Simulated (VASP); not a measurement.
# SiO2 in VASP: notebook

The runs below take SiO2 through single point, with LDA.

Program: VASP 6.6.1. These are calculated values, not measurements. Logs are shortened: lines on timing, memory, paths and dates and some standing lists are left out, and cuts for length are marked.

## Step 1: The cell of the first run

Symmetry: Fddd, No. 70, orthorhombic system. The conventional cell has a = 4.794 Å, b = 9.608 Å, c = 14.908 Å, α = 90.00°, β = 90.00°, γ = 90.00°. Within 2.2 Å of Si (site symmetry 2) lie 4 O at 1.62 to 1.63 Å. Within 2.2 Å of O (site symmetry -1) lie 2 Si at 1.62 Å. Within 2.2 Å of O (site symmetry 2) lie 2 Si at 1.63 Å.

## Step 2: Single point, LDA (14.31 Å³/atom)

Contents of INCAR:

```
SYSTEM = SiO2
PREC = Accurate
ENCUT = 520
EDIFF = 1E-6
ISMEAR = 0
SIGMA = 0.02
LREAL = .FALSE.
LASPH = .TRUE.
NELM = 100
ALGO = Normal
ISIF = 2
LWAVE = .FALSE.
LCHARG = .FALSE.
GGA = CA
NBANDS = 44
```

Contents of KPOINTS:

```
Automatic mesh
0
G
  6 6 6
  0 0 0
```

Contents of POSCAR:

```
SiO2
1.0
    0.0000000000      4.8042091114      7.4539963625
    2.3968027146      0.0000000000      7.4539963625
    2.3968027146      4.8042091114      0.0000000000
Si O
4 8
Direct
    0.5638197921      0.5638197921      0.9361802079
    0.3138197921      0.3138197921      0.6861802079
    0.6861802079      0.6861802079      0.3138197921
    0.9361802079      0.9361802079      0.5638197921
    0.6250000000      0.1250000000      0.6250000000
    0.6250000000      0.6250000000      0.1250000000
    0.6250000000      0.6250000000      0.6250000000
    0.1250000000      0.6250000000      0.6250000000
    0.1927611975      0.8072388025      0.1927611975
    0.8072388025      0.1927611975      0.8072388025
    0.4427611975      0.0572388025      0.4427611975
    0.0572388025      0.4427611975      0.0572388025
```

Potentials or basis: VASP PAW LDA potentials, release 64 (Si, O).

Launch:

```
cat potpaw_LDA.64/Si/POTCAR potpaw_LDA.64/O/POTCAR > POTCAR
mpirun -np 1 vasp_std > vasp.out
```

OUTCAR:

```text
SYSTEM = SiO2
   PREC = Accurate
   ENCUT = 520
   EDIFF = 1E-6
   ISMEAR = 0
   LREAL = .FALSE.
   LASPH = .TRUE.
   NELM = 100
   ISIF = 2
   GGA = CA

 ion  position               nearest neighbor table
   1  0.564  0.564  0.936-   6 1.62   7 1.62   9 1.63  10 1.63   4 3.06   4 3.06
   2  0.314  0.314  0.686-   5 1.62   8 1.62  11 1.63  12 1.63   3 3.06   3 3.06
   3  0.686  0.686  0.314-   6 1.62   7 1.62  11 1.63  12 1.63   2 3.06   2 3.06
   4  0.936  0.936  0.564-   5 1.62   8 1.62   9 1.63  10 1.63   1 3.06   1 3.06
   5  0.625  0.125  0.625-   2 1.62   4 1.62
   6  0.625  0.625  0.125-   1 1.62   3 1.62
   7  0.625  0.625  0.625-   1 1.62   3 1.62
   8  0.125  0.625  0.625-   2 1.62   4 1.62
   9  0.193  0.807  0.193-   1 1.63   4 1.63
  10  0.807  0.193  0.807-   1 1.63   4 1.63
  11  0.443  0.057  0.443-   2 1.63   3 1.63
  12  0.057  0.443  0.057-   2 1.63   3 1.63

  LATTYP: Found a face centered orthorhombic cell.
 ALAT       =     4.7936054292
 B/A-ratio  =     2.0044240947
 C/A-ratio  =     3.1099749333

  Lattice vectors:

 A1 = (   0.0000000000,   4.8042091114,   7.4539963625)
 A2 = (   2.3968027146,   0.0000000000,   7.4539963625)
 A3 = (   2.3968027146,   4.8042091114,   0.0000000000)

Analysis of symmetry for initial positions (statically):
=====================================================================
 Subroutine PRICEL returns:
 Original cell was already a primitive cell.

 Routine SETGRP: Setting up the symmetry group for a
 face centered orthorhombic supercell.

 Subroutine GETGRP returns: Found  8 space group operations
 (whereof  4 operations were pure point group operations)
 out of a pool of  8 trial point group operations.

The static configuration has the point symmetry D_2 .
 The point group associated with its full space group is D_2h.

Analysis of symmetry for dynamics (positions and initial velocities):
=====================================================================
 Subroutine PRICEL returns:
 Original cell was already a primitive cell.

 Routine SETGRP: Setting up the symmetry group for a
 face centered orthorhombic supercell.

 Subroutine GETGRP returns: Found  8 space group operations
 (whereof  4 operations were pure point group operations)
 out of a pool of  8 trial point group operations.

The dynamic configuration has the point symmetry D_2 .
 The point group associated with its full space group is D_2h.

 Subroutine INISYM returns: Found  8 space group operations
 (whereof  4 operations are pure point group operations),
 and found     1 'primitive' translations

----------------------------------------------------------------------------------------

                                     Primitive cell

  volume of cell :     171.6617

  direct lattice vectors                    reciprocal lattice vectors
     0.000000000  4.804209111  7.453996362    -0.208611246  0.104075403  0.067078112
     2.396802715  0.000000000  7.453996362     0.208611246 -0.104075403  0.067078112
     2.396802715  4.804209111  0.000000000     0.208611246  0.104075403 -0.067078112

  length of vectors
     8.868059932  7.829861111  5.368900114     0.242589807  0.242589807  0.242589807

  position of ions in fractional coordinates (direct lattice)
     0.563819792  0.563819792  0.936180208
     0.313819792  0.313819792  0.686180208
     0.686180208  0.686180208  0.313819792
     0.936180208  0.936180208  0.563819792
     0.625000000  0.125000000  0.625000000
     0.625000000  0.625000000  0.125000000
     0.625000000  0.625000000  0.625000000
     0.125000000  0.625000000  0.625000000
     0.192761197  0.807238803  0.192761197
     0.807238803  0.192761197  0.807238803
     0.442761197  0.057238803  0.442761197
     0.057238803  0.442761197  0.057238803

  ion indices of the primitive-cell ions
   primitive index   ion index
                 1           1
                 2           2
                 3           3
                 4           4
                 5           5
                 6           6
                 7           7
                 8           8
                 9           9
                10          10
                11          11
                12          12

----------------------------------------------------------------------------------------

 KPOINTS: Automatic mesh

Automatic generation of k-mesh.
 Grid dimensions read from file:
 generate k-points for:    6    6    6

 Generating k-lattice:

  Cartesian coordinates                     Fractional coordinates (reciprocal lattice)
    -0.034768541  0.017345901  0.011179685     0.166666667  0.000000000  0.000000000
     0.034768541 -0.017345901  0.011179685     0.000000000  0.166666667  0.000000000
     0.034768541  0.017345901 -0.011179685    -0.000000000 -0.000000000  0.166666667

  Length of vectors
     0.040431634  0.040431634  0.040431634

  Shift w.r.t. Gamma in fractional coordinates (k-lattice)
     0.000000000  0.000000000  0.000000000

 Subroutine IBZKPT returns following result:
 ===========================================

 Found     46 irreducible k-points:

 Following reciprocal coordinates:
            Coordinates               Weight
  0.000000  0.000000  0.000000      1.000000
  0.166667  0.000000  0.000000      8.000000
  0.333333  0.000000  0.000000      8.000000
  0.500000  0.000000  0.000000      4.000000
  0.166667  0.166667  0.000000      2.000000
  0.333333  0.166667  0.000000      8.000000
[... 16 lines left out ...]
 -0.166667  0.166667  0.166667      8.000000
  0.500000  0.333333  0.166667      4.000000
 [... further k-points ...]
   k-points           NKPTS =     46   k-points in BZ     NKDIM =     46   number of bands    NBANDS=     44
   number of dos      NEDOS =    301   number of ions     NIONS =     12
   total plane-waves  NPLWV = 168000
   dimension x,y,z NGX =    70 NGY =   60 NGZ =   40
   dimension x,y,z NGXF=   140 NGYF=  120 NGZF=   80
   ions per type =               4   8
   NGX,Y,Z   is equivalent  to a cutoff of  13.12, 12.74, 12.39 a.u.
   NGXF,Y,Z  is equivalent  to a cutoff of  26.25, 25.48, 24.77 a.u.
 SYSTEM =  SiO2
   PREC   = accura    normal or accurate (medium, high low for compatibility)
   ISTART =      0    job   : 0-new  1-cont  2-samecut
   ICHARG =      2    charge: 1-file 2-atom 10-const
   ISPIN  =      1    spin polarized calculation?
   LNONCOLLINEAR =      F non collinear calculations
   LSORBIT =      F    spin-orbit coupling
   LASPH  =      T    aspherical Exc in radial PAW
   ENCUT  =  520.0 eV  38.22 Ry    6.18 a.u.  16.49 14.56  9.98*2*pi/ulx,y,z
   NELM   =    100;   NELMIN=  2; NELMDL= -5     # of ELM steps
   EDIFF  = 0.1E-05   stopping-criterion for ELM
   LREAL  =      F    real-space projection
   EDIFFG = 0.1E-04   stopping-criterion for IOM
   NSW    =      0    number of steps for IOM
   IBRION =     -1    ionic relax: 0-MD 1-quasi-New 2-CG
   NFREE  =      0    steps in history (QN), initial steepest desc. (CG)
   ISIF   =      2    stress and relaxation
   ISYM   =      2    0-nonsym 1-usesym 2-fastsym
   POTIM  = 0.5000    time-step for ionic-motion
   TEBEG  =    0.0;   TEEND  =   0.0 temperature during run
   PSTRESS=    0.0 pullay stress
   NELECT =      64.0000    total number of electrons
   NUPDOWN=      -1.0000    fix difference up-down
   EMIN   =  10.00;   EMAX   =-10.00  energy-range for DOS
   EFERMI =   0.00;   METHOD = LEGACY
   ISMEAR =     0;   SIGMA  =   0.02  broadening in eV -4-tet -1-fermi 0-gaus
   EFERMI_NEDOS =   21; number of points for ismear=-14 and -15
   IALGO  =     38    algorithm
   IMIX   =      4    mixing-type and parameters
     AMIX     =   0.40;   BMIX     =  1.00
     AMIX_MAG =   1.60;   BMIX_MAG =  1.00
  volume/ion in A,a.u.               =      14.31        96.54
  Fermi-wavevector in a.u.,A,eV,Ry     =   1.178267  2.226602 18.889146  1.388313
  Thomas-Fermi vector in A             =   2.314599
   LORBIT       =      0    0 simple, 1 ext, 2 COOP (PROOUT), +10 PAW based schemes
   GGA     = CA    functional components
   LHFCALC =     F    Hartree Fock is set to
   AEXX    =    0.0000 exact exchange contribution
   IVDW    =     0    specifies the selected vdW correction
   LEPSILON=     F    determine dielectric tensor
   LRPA    =     F    only Hartree local field effects (RPA)
 non-spin polarized calculation
 Gauss-broadening in eV      SIGMA  =   0.02
  energy-cutoff  :      520.00
  volume of cell :      171.66
 maximum number of plane-waves:      4642
 NGX is ok and might be reduce to    70
   NGX = 33   NGY = 29   NGZ = 19

 number of electron      64.0000002 magnetization

 Free energy of the ion-electron system (eV)
  ---------------------------------------------------
  ext. energy  EPLUGINS =         0.00000000
  ---------------------------------------------------
  free energy    TOTEN  =      -103.51890500 eV

  energy without entropy =     -103.51890500  energy(sigma->0) =     -103.51890500

 E-fermi :   0.0563     XC(G=0):  -9.0747

 val. band max:       -0.0274952333   @ k =   0.0000   0.0000   0.0000
 cond. band min:       5.2276150182   @ k =   0.0000   0.0000   0.0000
 fundamental gap:      5.2551102515
 Fermi energy:         0.0562910714

 k-point     1 :       0.0000    0.0000    0.0000
  band No.  band energies     occupation
      1     -19.1201      2.00000
      2     -18.2314      2.00000
      3     -18.1714      2.00000
      4     -17.1460      2.00000
      5     -17.0785      2.00000
      6     -16.9858      2.00000
[... 36 lines left out ...]
     43      11.4657      0.00000
     44      11.7142      0.00000

 k-point     2 :       0.1667    0.0000    0.0000
  band No.  band energies     occupation
      1     -19.0304      2.00000
      2     -18.3074      2.00000
      3     -18.0650      2.00000
      4     -17.2416      2.00000
      5     -17.0998      2.00000
      6     -17.0034      2.00000
[... 36 lines left out ...]
     43      10.7349      0.00000
     44      11.5893      0.00000

 k-point     3 :       0.3333    0.0000    0.0000
  band No.  band energies     occupation
      1     -18.7961      2.00000
      2     -18.3364      2.00000
      3     -18.0062      2.00000
      4     -17.5294      2.00000
      5     -17.1235      2.00000
      6     -17.0321      2.00000
[... 36 lines left out ...]
     43      10.5352      0.00000
     44      11.2668      0.00000

 k-point     4 :       0.5000    0.0000    0.0000
  band No.  band energies     occupation
      1     -18.6254      2.00000
      2     -18.2080      2.00000
      3     -18.1989      2.00000
      4     -17.6526      2.00000
      5     -17.1398      2.00000
      6     -17.0455      2.00000
[... 882 lines left out ...]
     43      10.8067      0.00000
     44      10.8649      0.00000

 k-point    23 :      -0.1667    0.1667    0.1667
  band No.  band energies     occupation
      1     -18.5825      2.00000
      2     -18.4115      2.00000
      3     -17.9702      2.00000
      4     -17.7211      2.00000
      5     -17.1426      2.00000
      6     -17.0581      2.00000
[... 36 lines left out ...]
     43      10.4800      0.00000
     44      10.9337      0.00000

 k-point    24 :       0.5000    0.3333    0.1667
  band No.  band energies     occupation
      1     -18.9609      2.00000
      2     -18.6618      2.00000
      3     -17.6946      2.00000
      4     -17.3007      2.00000
      5     -17.1113      2.00000
      6     -17.0482      2.00000
[... 36 lines left out ...]
     43      11.3019      0.00000
     44      11.5578      0.00000

 [... further k-points ...]

------------------------ aborting loop because EDIFF is reached ----------------------------------------

  FORCE on cell =-STRESS in cart. coord.  units (eV):
  Direction    XX          YY          ZZ          XY          YZ          ZX
  --------------------------------------------------------------------------------------
  -------------------------------------------------------------------------------------
  Total       -6.5656852     -6.8126144     -6.6643854      0.0000000      0.0000000      0.0000000
  in kB      -61.2797907    -63.5844658    -62.2009937      0.0000000      0.0000000      0.0000000
  external PRESSURE =     -62.3550834 kB  Pullay stress =       0.0000000 kB

 VOLUME and BASIS-vectors are now :
 -----------------------------------------------------------------------------
  energy-cutoff  :      520.00
  volume of cell :      171.66
      direct lattice vectors                 reciprocal lattice vectors
     0.000000000  4.804209111  7.453996362    -0.208611246  0.104075403  0.067078112
     2.396802715  0.000000000  7.453996362     0.208611246 -0.104075403  0.067078112
     2.396802715  4.804209111  0.000000000     0.208611246  0.104075403 -0.067078112

 POSITION                                       TOTAL-FORCE (eV/Angst)
 -----------------------------------------------------------------------------------
      3.59520      7.20631      8.40542        -0.000000     -0.000000      0.033352
      2.39680      4.80421      4.67842        -0.000000      0.000000      0.033352
      2.39680      4.80421     10.22957        -0.000000      0.000000     -0.033352
      3.59520      7.20631     13.95657        -0.000000     -0.000000     -0.033352
      1.79760      6.00526      5.59050        -0.000000     -0.000000      0.000000
      1.79760      3.60316      9.31750        -0.000000      0.000000      0.000000
      2.99600      6.00526      9.31750         0.000000      0.000000      0.000000
      2.99600      3.60316      5.59050         0.000000      0.000000      0.000000
      2.39680      1.85213      7.45400        -0.000000     -0.029489      0.000000
      2.39680      7.75629      7.45400        -0.000000      0.029489      0.000000
      1.19840      4.25423      3.72700         0.000000     -0.029489      0.000000
      1.19840      0.54997      3.72700         0.000000      0.029489      0.000000
 -----------------------------------------------------------------------------------
    total drift:                                0.000000     -0.000000      0.000000

  FREE ENERGIE OF THE ION-ELECTRON SYSTEM (eV)
  ---------------------------------------------------
  free  energy   TOTEN  =      -103.5189049958 eV

  energy  without entropy=     -103.5189049958  energy(sigma->0) =     -103.51890500
```

Run time: 5.8 min. Hardware: 1 thread of Intel Xeon Platinum 8488C (Sapphire Rapids), shared host; peak memory 0.46 GiB.

What came out:

```
Free energy            : -103.5189 eV
Pressure               : -6.2 GPa
Largest force          : 0.033 eV/Å
Band gap on the k mesh : 5.26 eV
```

Forces in eV/Å, atoms in the order of the input:
```
Si   0.000  0.000  0.033
Si   0.000  0.000  0.033
Si   0.000  0.000 -0.033
Si   0.000  0.000 -0.033
O    0.000  0.000  0.000
O    0.000  0.000  0.000
O    0.000  0.000  0.000
O    0.000  0.000  0.000
O    0.000 -0.029  0.000
O    0.000  0.029  0.000
O    0.000 -0.029  0.000
O    0.000  0.029  0.000
```

Levels at points of the mesh, in eV from the valence-band top:
```csv
k point,band 29,band 30,band 31,band 32,band 33,band 34,band 35,band 36
"(0.00, 0.00, 0.00)",-0.73,-0.43,-0.09,0.00,5.26,7.72,7.95,7.99
"(0.50, 0.00, 0.00)",-0.66,-0.63,-0.36,-0.29,7.52,8.22,8.25,8.92
"(0.50, 0.50, 0.00)",-0.65,-0.65,-0.20,-0.20,6.37,6.37,8.33,8.33
"(0.50, 0.00, 0.50)",-0.86,-0.86,-0.25,-0.25,7.43,7.43,9.14,9.14
"(0.00, 0.50, 0.50)",-0.91,-0.91,-0.12,-0.12,7.67,7.67,8.45,8.45
```

Caveat: the cell stands under tension. A k mesh can miss the band edges.

[end of part 1 of 2]
